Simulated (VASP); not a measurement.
# Li3Pt (R-3m) in VASP: single point with PBEsol

Aim: the single point of Li3Pt with PBEsol.

Program: VASP 6.6.1. These are calculated values, not measurements. Logs are shortened: lines on timing, memory, paths and dates and some standing lists are left out, and cuts for length are marked.

## (1) The cell of the first run

The structure is trigonal, space group R-3m (No. 166). Conventional cell: a = 4.198 Å, b = 4.198 Å, c = 10.908 Å, α = 90.00°, β = 90.00°, γ = 120.00°. Within 3.1 Å of Li (site symmetry 3m) lie 7 Li at 2.36 to 2.74 Å and 4 Pt at 2.48 to 3.10 Å. Within 3.1 Å of Li (site symmetry -3m) lie 8 Li at 2.36 to 2.74 Å and 6 Pt at 3.03 Å. Pt (site symmetry -3m) has 14 Li at 2.48 to 3.10 Å within 3.3 Å.

## (2) Single point, PBEsol (strained and its atoms moved)

INCAR reads:

```
ALGO = Normal
EDIFF = 1E-6
ENCUT = 520
GGA = PS
ISIF = 2
ISMEAR = 0
ISYM = 0
LASPH = True
LCHARG = False
LREAL = False
LWAVE = False
NBANDS = 18
NELM = 100
PREC = Accurate
SIGMA = 0.1
```

KPOINTS reads:

```
k-points
0
Gamma
  12 10 12
```

POSCAR reads:

```
Li3Pt
1.0
    0.0000000000      2.9684001613      2.9684001613
    3.0886964101     -0.1202962488      3.0886964101
    2.9684001613      2.9684001613      0.0000000000
Li Pt
3 1
Direct
    0.2839369095      0.1481892716      0.2839369095
    0.7160630905      0.8518107284      0.7160630905
    0.5000000000      0.5000000000      0.5000000000
    0.0000000000      0.0000000000      0.0000000000
```

Potentials or basis: VASP PAW PBE potentials, release 64 (Li_sv, Pt).

The run is started by

```
cat potpaw_PBE.64/Li_sv/POTCAR potpaw_PBE.64/Pt/POTCAR > POTCAR
mpirun -np 1 vasp_std > vasp.out
```

OUTCAR:

```text
EDIFF = 1E-6
   ENCUT = 520
   GGA = PS
   ISIF = 2
   ISMEAR = 0
   ISYM = 0
   LASPH = True
   LREAL = False
   NELM = 100
   PREC = Accurate

 ion  position               nearest neighbor table
   1  0.284  0.148  0.284-   3 2.36   4 2.48   4 2.48   4 2.48
   2  0.716  0.852  0.716-   3 2.36   4 2.48   4 2.48   4 2.48
   3  0.500  0.500  0.500-   1 2.36   2 2.36   4 3.03   4 3.03   4 3.03   4 3.03   4 3.03   4 3.03

   4  0.000  0.000  0.000-   2 2.48   2 2.48   1 2.48   1 2.48   1 2.48   2 2.48   3 3.03   3 3.03
                             3 3.03   3 3.03   3 3.03   3 3.03

IMPORTANT INFORMATION: All symmetrisations will be switched off!
NOSYMM: (Re-)initialisation of all symmetry stuff for point group C_1.

----------------------------------------------------------------------------------------

                                     Primitive cell

  volume of cell :      55.4915

  direct lattice vectors                    reciprocal lattice vectors
     0.000000000  2.968400161  2.968400161    -0.165223403  0.165223403  0.171658401
     3.088696410 -0.120296249  3.088696410     0.158788405 -0.158788405  0.158788405
     2.968400161  2.968400161  0.000000000     0.171658401  0.165223403 -0.165223403

  length of vectors
     4.197951767  4.369732511  4.197951767     0.289938187  0.275029584  0.289938187

  position of ions in fractional coordinates (direct lattice)
     0.283936909  0.148189272  0.283936909
     0.716063091  0.851810728  0.716063091
     0.500000000  0.500000000  0.500000000
     0.000000000  0.000000000  0.000000000

  ion indices of the primitive-cell ions
   primitive index   ion index
                 1           1
                 2           2
                 3           3
                 4           4

----------------------------------------------------------------------------------------

 KPOINTS: k-points

Automatic generation of k-mesh.
 Grid dimensions read from file:
 generate k-points for:   12   10   12

 Generating k-lattice:

  Cartesian coordinates                     Fractional coordinates (reciprocal lattice)
    -0.013768617  0.013768617  0.014304867     0.083333333  0.000000000  0.000000000
     0.015878840 -0.015878840  0.015878840     0.000000000  0.100000000  0.000000000
     0.014304867  0.013768617 -0.013768617     0.000000000  0.000000000  0.083333333

  Length of vectors
     0.024161516  0.027502958  0.024161516

  Shift w.r.t. Gamma in fractional coordinates (k-lattice)
     0.000000000  0.000000000  0.000000000

[... 73 lines left out ...]
   LREAL  =      F    real-space projection
   EDIFFG = 0.1E-04   stopping-criterion for IOM
   NSW    =      0    number of steps for IOM
   IBRION =     -1    ionic relax: 0-MD 1-quasi-New 2-CG
   NFREE  =      0    steps in history (QN), initial steepest desc. (CG)
   ISIF   =      2    stress and relaxation
   ISYM   =      0    0-nonsym 1-usesym 2-fastsym
   POTIM  = 0.5000    time-step for ionic-motion
   TEBEG  =    0.0;   TEEND  =   0.0 temperature during run
   PSTRESS=    0.0 pullay stress
   NELECT =      19.0000    total number of electrons
   NUPDOWN=      -1.0000    fix difference up-down
   EMIN   =  10.00;   EMAX   =-10.00  energy-range for DOS
   EFERMI =   0.00;   METHOD = LEGACY
   ISMEAR =     0;   SIGMA  =   0.10  broadening in eV -4-tet -1-fermi 0-gaus
   EFERMI_NEDOS =   21; number of points for ismear=-14 and -15
   IALGO  =     38    algorithm
   IMIX   =      4    mixing-type and parameters
     AMIX     =   0.40;   BMIX     =  1.00
     AMIX_MAG =   1.60;   BMIX_MAG =  1.00
  volume/ion in A,a.u.               =      13.87        93.62
  Fermi-wavevector in a.u.,A,eV,Ry     =   1.145295  2.164294 17.846768  1.311700
  Thomas-Fermi vector in A             =   2.281984
   LORBIT       =      0    0 simple, 1 ext, 2 COOP (PROOUT), +10 PAW based schemes
   GGA     = PS    functional components
   LHFCALC =     F    Hartree Fock is set to
   AEXX    =    0.0000 exact exchange contribution
   IVDW    =     0    specifies the selected vdW correction
   LEPSILON=     F    determine dielectric tensor
   LRPA    =     F    only Hartree local field effects (RPA)
 non-spin polarized calculation
 Gauss-broadening in eV      SIGMA  =   0.10
  energy-cutoff  :      520.00
  volume of cell :       55.49
 maximum number of plane-waves:      1526
   NGX = 15   NGY = 17   NGZ = 15

 number of electron      19.0000010 magnetization

 Free energy of the ion-electron system (eV)
  ---------------------------------------------------
  ext. energy  EPLUGINS =         0.00000000
  ---------------------------------------------------
  free energy    TOTEN  =       -13.79435429 eV

  energy without entropy =      -13.78740121  energy(sigma->0) =      -13.79087775

 E-fermi :   3.8389     XC(G=0):  -9.6043

 val. band max:        3.8355530527   @ k =  -0.1667  -0.2000   0.2500
 cond. band min:       3.8411976097   @ k =  -0.4167  -0.3000   0.0833
 fundamental gap:      0.0056445570
 Fermi energy:         3.8388575369

 k-point     1 :       0.0000    0.0000    0.0000
  band No.  band energies     occupation
      1     -41.5233      2.00000
      2     -40.7935      2.00000
      3     -40.7453      2.00000
      4      -1.6296      2.00000
      5       0.8250      2.00000
      6       0.8253      2.00000
[... 481 lines left out ...]
      5       1.0332      2.00000
      6       1.2845      2.00000
[... 10 lines left out ...]
     17      15.0663      0.00000
     18      16.3980      0.00000

 [... further k-points ...]

------------------------ aborting loop because EDIFF is reached ----------------------------------------

  FORCE on cell =-STRESS in cart. coord.  units (eV):
  Direction    XX          YY          ZZ          XY          YZ          ZX
  --------------------------------------------------------------------------------------
  -------------------------------------------------------------------------------------
  Total        0.5894453      0.6028283      0.5894478      0.1259833      0.1259841     -0.1100876
  in kB       17.0187618     17.4051641     17.0188357      3.6374545      3.6374780     -3.1785054
  external PRESSURE =      17.1475872 kB  Pullay stress =       0.0000000 kB

 VOLUME and BASIS-vectors are now :
 -----------------------------------------------------------------------------
  energy-cutoff  :      520.00
  volume of cell :       55.49
      direct lattice vectors                 reciprocal lattice vectors
     0.000000000  2.968400161  2.968400161    -0.165223403  0.165223403  0.171658401
     3.088696410 -0.120296249  3.088696410     0.158788405 -0.158788405  0.158788405
     2.968400161  2.968400161  0.000000000     0.171658401  0.165223403 -0.165223403

 POSITION                                       TOTAL-FORCE (eV/Angst)
 -----------------------------------------------------------------------------------
      1.30055      1.66785      1.30055         0.697998     -0.697726      0.697998
      4.75655      4.14865      4.75655        -0.698000      0.697726     -0.697999
      3.02855      2.90825      3.02855         0.000000     -0.000001      0.000002
      0.00000      0.00000      0.00000         0.000001      0.000001     -0.000000
 -----------------------------------------------------------------------------------
    total drift:                               -0.000001      0.000003     -0.000002

  FREE ENERGIE OF THE ION-ELECTRON SYSTEM (eV)
  ---------------------------------------------------
  free  energy   TOTEN  =       -13.7943542857 eV

  energy  without entropy=      -13.7874012113  energy(sigma->0) =      -13.79087775
```

Wall time 5.4 min (1 thread of Intel Xeon Platinum 8175M at 2.50GHz (Skylake/Cascade Lake), shared host); peak memory 0.7 GiB.

What came out:

```yaml
Free_energy: -13.7944 eV
Largest_force: 1.209 eV/Å
Band_gap_on_the_k_mesh: zero (an odd number of electrons rules out a gap without spin polarisation)
```

Forces in eV/Å, atoms in the order of the input:
```
Li   0.698 -0.698  0.698
Li  -0.698  0.698 -0.698
Li   0.000  0.000  0.000
Pt   0.000  0.000  0.000
```

Levels at points of the mesh, in eV from the Fermi level:
```tsv
k point	band 6	band 7	band 8	band 9	band 10	band 11	band 12	band 13	band 14	band 15
(0.00, 0.00, 0.00)	-3.01	-2.53	-2.06	-2.06	3.47	5.21	5.21	7.26	7.85	7.85
(0.50, 0.00, 0.00)	-2.51	-2.10	-1.98	-1.74	-1.40	3.00	4.68	5.22	6.59	7.83
(0.00, 0.50, 0.00)	-3.09	-1.90	-1.87	-1.87	-1.33	4.62	4.62	6.27	6.27	9.12
(0.50, 0.50, 0.00)	-2.09	-1.98	-1.84	-1.40	-0.78	0.57	0.78	5.45	7.90	11.41
(0.00, 0.00, 0.50)	-2.51	-2.10	-1.98	-1.74	-1.40	3.00	4.68	5.22	6.59	7.83
(0.50, 0.00, 0.50)	-2.09	-1.98	-1.84	-1.40	-0.78	0.57	0.78	5.45	7.90	11.41
(0.00, 0.50, 0.50)	-2.09	-1.98	-1.84	-1.40	-0.78	0.57	0.78	5.45	7.90	11.41
(0.50, 0.50, 0.50)	-2.51	-2.10	-1.98	-1.74	-1.40	3.00	4.68	5.22	6.59	7.83
```

Caveat: the cell differs from its parent crystal (strained and its atoms moved); the cutoff is under 1.25 times the usual one of these potentials, so pressure, stress and relaxed cells hold a basis-set (Pulay) error; the PAW data sets were made with another functional, which shifts forces and pressure a little; spin-orbit coupling is left out, which moves the levels of the heavy elements.
